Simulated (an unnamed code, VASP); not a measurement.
# Cross-check of VSe2 between VASP and the unnamed code

Aim: how closely do two programs agree when they are given the same cell, functional and k mesh?

Calculated with the unnamed code; plane waves, with VASP 6.6.1 beside it; zone-centre phonons at LDA, DFT+U.

The database entry behind the starting cell differs from later determinations by our own check (c about 0.5 % long), so it need not match the best structure at ambient conditions.

## 1. The structure

The structure is trigonal, space group P-3m1 (No. 164). The conventional cell has a = 3.355 Å, b = 3.355 Å, c = 6.134 Å, α = 90.00°, β = 90.00°, γ = 120.00°. Nearest to Se lie 3 V at 2.48 Å. Nearest to V lie 6 Se at 2.48 Å. Farther neighbours and most contacts between anions are not listed.

## 2. VASP: zone-centre phonons, LDA, DFT+U

Second derivatives magnify differences that forces hide, and they need a tight electronic threshold.

Lines of VASP's logs that name or quote its potential files are left out.

The input, INCAR:

```
SYSTEM = VSe2
PREC = Accurate
ENCUT = 450
EDIFF = 1E-08
NELM = 100
ISMEAR = 1
SIGMA = 0.15
LREAL = .FALSE.
ALGO = Normal
GGA = CA
NBANDS = 20
ISPIN = 2
MAGMOM = 0 0 2
LDAU = .TRUE.
LDAUTYPE = 2
LDAUL = -1 2
LDAUU = 0 3.25
LDAUJ = 0 0
LDAUPRINT = 1
LASPH = .TRUE.
LMAXMIX = 4
LORBIT = 11
LWAVE = .FALSE.
LCHARG = .FALSE.
KPAR = 2
IBRION = 6
NFREE = 2
POTIM = 0.015
NSW = 1
ISIF = 2
```

The input, POSCAR:

```
VSe2
1.0
    3.3550000000      0.0000000000      0.0000000000
   -1.6775000000      2.9055152297      0.0000000000
    0.0000000000      0.0000000000      6.1340000000
Se V
2 1
Direct
    0.6666666667      0.3333333333      0.7486061107
    0.3333333333      0.6666666667      0.2513938893
    0.0000000000      0.0000000000      0.0000000000
```

The input, KPOINTS:

```
Automatic mesh
0
Gamma
12 12 6
0 0 0
```

The projector-augmented-wave data sets are Se and V_sv (LDA family, release 64).

Started as:

```
$ mpirun -np 2 vasp_std
```

Numbers of over 12 decimals in the logs are rounded to 6 here.

Log:

```text
[banner, memory and clock lines left out]
running    2 mpi-ranks, on    1 nodes
 distrk:  each k-point on    1 cores,    2 groups
 distr:  one band on    1 cores,    1 groups

 POSCAR found type information on POSCAR SeV
 POSCAR found :  2 types and       3 ions
 LDA part: xc-table for (Slater(with rela. corr.)+CA(PZ))
 , standard interpolation
 POSCAR, INCAR and KPOINTS ok, starting setup
 FFT: planning ... GRIDC
 FFT: planning ... GRID_SOFT
 FFT: planning ... GRID
 WAVECAR not read
 entering main loop
       N       E                     dE             d eps       ncg     rms          rms(c)
DAV:   1     0.185669561143E+03    0.18567E+03   -0.11069E+04  8136   0.106E+03
DAV:   2    -0.976551425290E+01   -0.19544E+03   -0.18971E+03  8724   0.307E+02
DAV:   3    -0.199962647174E+02   -0.10231E+02   -0.10092E+02  9496   0.688E+01
DAV:   4    -0.201209193045E+02   -0.12465E+00   -0.12456E+00  9164   0.798E+00
DAV:   5    -0.201218894068E+02   -0.97010E-03   -0.96999E-03  9460   0.770E-01    0.215E+01
DAV:   6    -0.222743192969E+02   -0.21524E+01   -0.70455E+01  8284   0.518E+01    0.246E+01
DAV:   7    -0.178334982331E+02    0.44408E+01   -0.75631E+01  9356   0.547E+01    0.916E+00
DAV:   8    -0.172136169197E+02    0.61988E+00   -0.29099E+00  8836   0.107E+01    0.373E+00
DAV:   9    -0.171572359187E+02    0.56381E-01   -0.70245E-01  8956   0.478E+00    0.139E+00
DAV:  10    -0.171687926763E+02   -0.11557E-01   -0.67481E-02  8964   0.139E+00    0.854E-01
DAV:  11    -0.171703278134E+02   -0.15351E-02   -0.45941E-02  9152   0.125E+00    0.371E-01
DAV:  12    -0.171733954048E+02   -0.30676E-02   -0.15648E-02  8852   0.620E-01    0.295E-01
DAV:  13    -0.171757132836E+02   -0.23179E-02   -0.12530E-02  9676   0.369E-01    0.218E-01
DAV:  14    -0.171771279365E+02   -0.14147E-02   -0.71271E-03  9844   0.261E-01    0.179E-01
DAV:  15    -0.171792289128E+02   -0.21010E-02   -0.53383E-02  9704   0.718E-01    0.111E-01
DAV:  16    -0.171792714680E+02   -0.42555E-04   -0.96742E-04  8724   0.220E-01    0.472E-02
DAV:  17    -0.171792735138E+02   -0.20459E-05   -0.20856E-04  9328   0.631E-02    0.220E-02
DAV:  18    -0.171792933971E+02   -0.19883E-04   -0.38839E-04 10184   0.586E-02    0.138E-02
DAV:  19    -0.171792964871E+02   -0.30901E-05   -0.13508E-05  9456   0.220E-02    0.518E-03
DAV:  20    -0.171792965556E+02   -0.68406E-07   -0.83327E-07  9784   0.613E-03    0.283E-03
DAV:  21    -0.171792965742E+02   -0.18644E-07   -0.61025E-07  9076   0.279E-03    0.124E-03
DAV:  22    -0.171792965993E+02   -0.25089E-07   -0.59138E-07  9100   0.233E-03    0.540E-04
DAV:  23    -0.171792965994E+02   -0.12506E-09   -0.28459E-08  5744   0.669E-04
   1 F= -.17179297E+02 E0= -.17180387E+02  d E =0.327061E-02  mag=     1.0477
[...]
3 F= -.17178769E+02 E0= -.17179845E+02  d E =0.322598E-02  mag=     1.0493
[...]
4 F= -.17178184E+02 E0= -.17179360E+02  d E =0.352690E-02  mag=     1.0363
[...]
5 F= -.17178181E+02 E0= -.17179199E+02  d E =0.305339E-02  mag=     1.0596
[...]
6 F= -.17178625E+02 E0= -.17179711E+02  d E =0.325827E-02  mag=     1.0483
[...]
7 F= -.17178625E+02 E0= -.17179711E+02  d E =0.325873E-02  mag=     1.0483
[...]
8 F= -.17177489E+02 E0= -.17178574E+02  d E =0.325481E-02  mag=     1.0487
 Finite differences progress:
  Degree of freedom:   4/  4
  Displacement:        1/  2
  Total:               7/  8
 bond charge predicted
       N       E                     dE             d eps       ncg     rms          rms(c)
DAV:   1    -0.171447701121E+02    0.32719E-01   -0.41159E+00 10400   0.422E+01    0.565E-01
DAV:   2    -0.171776724485E+02   -0.32902E-01   -0.35527E-01  8000   0.437E+00    0.284E-01
DAV:   3    -0.171778152946E+02   -0.14285E-03   -0.64312E-03  9240   0.704E-01    0.186E-01
DAV:   4    -0.171775830345E+02    0.23226E-03   -0.25816E-03  8796   0.409E-01    0.112E-01
DAV:   5    -0.171774854719E+02    0.97563E-04   -0.47937E-04  9172   0.242E-01    0.425E-02
DAV:   6    -0.171774888909E+02   -0.34190E-05   -0.36433E-05  9888   0.540E-02    0.205E-02
DAV:   7    -0.171774889715E+02   -0.80578E-07   -0.47020E-06  8776   0.167E-02    0.788E-03
DAV:   8    -0.171774888549E+02    0.11659E-06   -0.61305E-07  9900   0.863E-03    0.287E-03
DAV:   9    -0.171774888722E+02   -0.17270E-07   -0.10648E-07  9112   0.402E-03    0.784E-04
DAV:  10    -0.171774888722E+02    0.28649E-10   -0.14384E-08  5080   0.959E-04
   9 F= -.17177489E+02 E0= -.17178574E+02  d E =0.325473E-02  mag=     1.0487
 Finite differences progress:
  Degree of freedom:   4/  4
  Displacement:        2/  2
  Total:               8/  8
```

Parts of OUTCAR (step 2):

```text
ion  position               nearest neighbor table
   1  0.667  0.333  0.749-   3 2.48   3 2.48   3 2.48
   2  0.333  0.667  0.251-   3 2.48   3 2.48   3 2.48
   3  0.000  0.000  0.000-   1 2.48   2 2.48   1 2.48   2 2.48   1 2.48   2 2.48

  LATTYP: Found a hexagonal cell.
 ALAT       =     3.3550000000
 C/A-ratio  =     1.8283159463

 Subroutine GETGRP returns: Found 12 space group operations
 (whereof 12 operations were pure point group operations)

The static configuration has the point symmetry D_3d.

 Found    100 irreducible k-points:

   k-points           NKPTS =    100   k-points in BZ     NKDIM =    100   number of bands    NBANDS=     20

   dimension x,y,z NGX =    24 NGY =   24 NGZ =   42
   dimension x,y,z NGXF=    48 NGYF=   48 NGZF=   84

   ENCUT  =  450.0 eV  33.07 Ry    5.75 a.u.   5.80  5.80 10.61*2*pi/ulx,y,z

   NELECT =      25.0000    total number of electrons

 k-points in reciprocal lattice and weights: Automatic mesh
   0.00000000  0.00000000  0.00000000       0.001
   0.08333333 -0.00000000  0.00000000       0.007
   0.16666667  0.00000000  0.00000000       0.007
   0.25000000  0.00000000  0.00000000       0.007
   0.33333333  0.00000000  0.00000000       0.007
   0.41666667 -0.00000000  0.00000000       0.007
   0.50000000  0.00000000  0.00000000       0.003
   0.08333333  0.08333333  0.00000000       0.007
   0.16666667  0.08333333  0.00000000       0.014
[...]
18      12.4875      0.00000
    ...

 k-point     5 :       0.3333    0.0000    0.0000
  band No.  band energies     occupation
    ...
      9       1.3980      1.00000
     10       2.8795      1.00000
     11       3.5366      1.00000
     12       4.1813      1.00000
     13       4.2484      1.00000
     14       5.7648      0.05393
     15       6.0885     -0.00025
     16       8.1139     -0.00000
     17       8.4809     -0.00000
     18      11.9757      0.00000
    ...

 k-point     6 :       0.4167   -0.0000    0.0000
  band No.  band energies     occupation
    ...
      9       1.5984      1.00000
     10       2.7810      1.00000
     11       2.8697      1.00000
     12       4.1881      1.00000
     13       4.2065      1.00000
     14       5.8242     -0.03018
     15       5.9278     -0.01646
     16       8.0064     -0.00000
     17       8.5368     -0.00000
     18      11.7113      0.00000
    ...

 spin component 2
 k-point     1 :       0.0000    0.0000    0.0000
  band No.  band energies     occupation
    ...
      6      -7.7474      1.00000
      7      -0.4537      1.00000
      8       3.3353      1.00000
      9       3.3353      1.00000
     10       5.1497      1.00001
     11       6.2701     -0.00000
     12       6.2701     -0.00000
     13       6.4160     -0.00000
     14       6.4160     -0.00000
     15       6.7427     -0.00000
    ...

 k-point     2 :       0.0833   -0.0000    0.0000
  band No.  band energies     occupation
    ...
      7      -0.3422      1.00000
      8       3.0605      1.00000
      9       3.3501      1.00000
     10       5.1904      1.00004
     11       5.3620      1.00742
     12       5.7272      0.18194
     13       6.5535     -0.00000
     14       6.8770     -0.00000
     15       6.9462     -0.00000
     16       8.6085     -0.00000
    ...

 k-point     3 :       0.1667    0.0000    0.0000
  band No.  band energies     occupation
    ...
      8       2.4648      1.00000
      9       3.3795      1.00000
     10       3.8879      1.00000
     11       5.0982      1.00000
     12       5.1506      1.00001
     13       6.4019     -0.00000
     14       7.1813     -0.00000
     15       7.2214     -0.00000
     16       8.3504     -0.00000
     17       8.8459      0.00000
    ...

 k-point     4 :       0.2500    0.0000    0.0000
  band No.  band energies     occupation
    ...
      8       1.7570      1.00000
      9       2.4750      1.00000
     10       3.3851      1.00000
     11       4.5187      1.00000
     12       4.6861      1.00000
     13       6.1881     -0.00000
     14       7.2344     -0.00000
     15       7.5322     -0.00000
     16       8.5568     -0.00000
     17       8.9520      0.00000
    ...

  Total        0.1979839      0.1979839     -0.5249689      0.0000000     -0.0000000      0.0000000
  in kB        5.3049463      5.3049463    -14.0664572      0.0000000     -0.0000000      0.0000000
  external PRESSURE =      -1.1521882 kB  Pullay stress =       0.0000000 kB

  energy-cutoff  :      450.00
  volume of cell :       59.79
      direct lattice vectors                 reciprocal lattice vectors
     3.355000000  0.000000000  0.000000000     0.298062593  0.172086518  0.000000000
    -1.677500000  2.905515230  0.000000000     0.000000000  0.344173037  0.000000000
     0.000000000  0.000000000  6.134000000     0.000000000  0.000000000  0.163025758

 POSITION                                       TOTAL-FORCE (eV/Angst)
 -----------------------------------------------------------------------------------
      1.67750      0.96851      4.59195         0.000000      0.000000     -0.122061
     -0.00000      1.93701      1.54205         0.000000     -0.000000     -0.119168
      0.00000      0.00000     -0.01500        -0.000000     -0.000000      0.241229
 -----------------------------------------------------------------------------------
    total drift:                                0.000000      0.000000     -0.000303

  FREE ENERGIE OF THE ION-ELECTRON SYSTEM (eV)
  ---------------------------------------------------
  free  energy   TOTEN  =       -17.1774888722 eV

  energy  without entropy=      -17.1807435986  energy(sigma->0) =      -17.17857378

 Eigenvectors and eigenvalues of the dynamical matrix
 ----------------------------------------------------

   1 f  =   10.102917 THz    63.478499 2PiTHz  336.997035 cm-1    41.782288 meV
             X         Y         Z           dx          dy          dz
      1.677500  0.968505  4.591950     0.000000   -0.000000   -0.349383
     -0.000000  1.937010  1.542050     0.000000   -0.000000   -0.349383
      0.000000  0.000000  0.000000     0.000000    0.000000    0.869404

   2 f  =    6.142935 THz    38.597201 2PiTHz  204.906267 cm-1    25.405128 meV
             X         Y         Z           dx          dy          dz
      1.677500  0.968505  4.591950    -0.000000   -0.348468    0.000000
     -0.000000  1.937010  1.542050    -0.000000   -0.348468    0.000000
      0.000000  0.000000  0.000000    -0.000000    0.870138    0.000000

   3 f  =    6.142935 THz    38.597201 2PiTHz  204.906267 cm-1    25.405128 meV
             X         Y         Z           dx          dy          dz
      1.677500  0.968505  4.591950    -0.348468    0.000000   -0.000000
     -0.000000  1.937010  1.542050    -0.348468    0.000000    0.000000
      0.000000  0.000000  0.000000     0.870138    0.000000    0.000000

   4 f  =    6.030314 THz    37.889580 2PiTHz  201.149623 cm-1    24.939364 meV
             X         Y         Z           dx          dy          dz
      1.677500  0.968505  4.591950    -0.000000   -0.000000    0.707107
     -0.000000  1.937010  1.542050    -0.000000    0.000000   -0.707107
      0.000000  0.000000  0.000000     0.000000   -0.000000    0.000000

   5 f  =    4.417512 THz    27.756050 2PiTHz  147.352356 cm-1    18.269355 meV
             X         Y         Z           dx          dy          dz
      1.677500  0.968505  4.591950     0.000004    0.707107    0.000000
     -0.000000  1.937010  1.542050    -0.000004   -0.707107   -0.000000
      0.000000  0.000000  0.000000    -0.000000    0.000000    0.000000

   6 f  =    4.417512 THz    27.756050 2PiTHz  147.352356 cm-1    18.269355 meV
             X         Y         Z           dx          dy          dz
      1.677500  0.968505  4.591950     0.707107   -0.000004    0.000000
     -0.000000  1.937010  1.542050    -0.707107    0.000004   -0.000000
      0.000000  0.000000  0.000000    -0.000000   -0.000000    0.000000

   7 f/i=    0.002799 THz     0.017590 2PiTHz    0.093381 cm-1     0.011578 meV
             X         Y         Z           dx          dy          dz
      1.677500  0.968505  4.591950     0.000000   -0.000000   -0.614761
     -0.000000  1.937010  1.542050     0.000000   -0.000000   -0.614761
      0.000000  0.000000  0.000000     0.000000    0.000000   -0.494102

   8 f/i=    0.007442 THz     0.046760 2PiTHz    0.248239 cm-1     0.030778 meV
             X         Y         Z           dx          dy          dz
      1.677500  0.968505  4.591950     0.615281    0.000000   -0.000000
     -0.000000  1.937010  1.542050     0.615281    0.000000    0.000000
      0.000000  0.000000  0.000000     0.492808    0.000000    0.000000

   9 f/i=    0.007442 THz     0.046760 2PiTHz    0.248239 cm-1     0.030778 meV
             X         Y         Z           dx          dy          dz
      1.677500  0.968505  4.591950    -0.000000    0.615281    0.000000
     -0.000000  1.937010  1.542050    -0.000000    0.615281    0.000000
      0.000000  0.000000  0.000000     0.000000    0.492808    0.000000

 ELASTIC MODULI CONTR FROM IONIC RELAXATION (kBar)
 Direction    XX          YY          ZZ          XY          YZ          ZX
 --------------------------------------------------------------------------------
 XX        -319.0043   -154.8411   -553.8616     -0.0000    240.8760      0.0000
 YY        -154.8411   -319.0043   -553.8616     -0.0000   -240.8760      0.0000
 ZZ        -553.8616   -553.8616  -1294.7796     -0.0000     -0.0000      0.0000
 XY          -0.0000     -0.0000     -0.0000    -82.0816      0.0000    240.8758
 YZ         240.8760   -240.8760     -0.0000      0.0000   -706.8730     -0.0000
 ZX           0.0000      0.0000      0.0000    240.8758     -0.0000   -706.8715
 --------------------------------------------------------------------------------

 total charge
# of ion       s       p       d       tot
------------------------------------------
    1        1.483   2.344   0.048   3.875
    2        1.483   2.344   0.048   3.875
    3        2.257   6.230   2.985  11.472
--------------------------------------------------
tot          5.223  10.918   3.081  19.222

 magnetization (x)
# of ion       s       p       d       tot
------------------------------------------
    1       -0.002  -0.111   0.006  -0.107
    2       -0.002  -0.111   0.006  -0.107
    3        0.014   0.004   1.210   1.228
--------------------------------------------------
tot          0.010  -0.218   1.221   1.013

[... 2 further parts left out ...]
```

CONTCAR:

```
VSe2
   1.00000000000000
     3.3550000000000000    0.0000000000000000    0.0000000000000000
    -1.6775000000000000    2.9055152297000002    0.0000000000000000
     0.0000000000000000    0.0000000000000000    6.1340000000000003
  Se              V
     2     1
Direct
     0.6666666667000030    0.3333333332999970    0.7486061107000026
     0.3333333332999970    0.6666666667000030    0.2513938892999974
     0.0000000000000000    0.0000000000000000   -0.0024453863710466
```

[end of part 1 of 2]

[Lines on the potential files, build, host, timing and source positions are cut from VASP's logs without a mark.]

[Logs are printed without paths, hosts, clocks, repeated set-up lines and the standing remarks that a program may print on its own settings, such as how far it seeks lower states.]

[Hosts, paths, dates, database ids (printed as entryN), source tags and the programs' standing remarks are cut or masked in the printed files.]
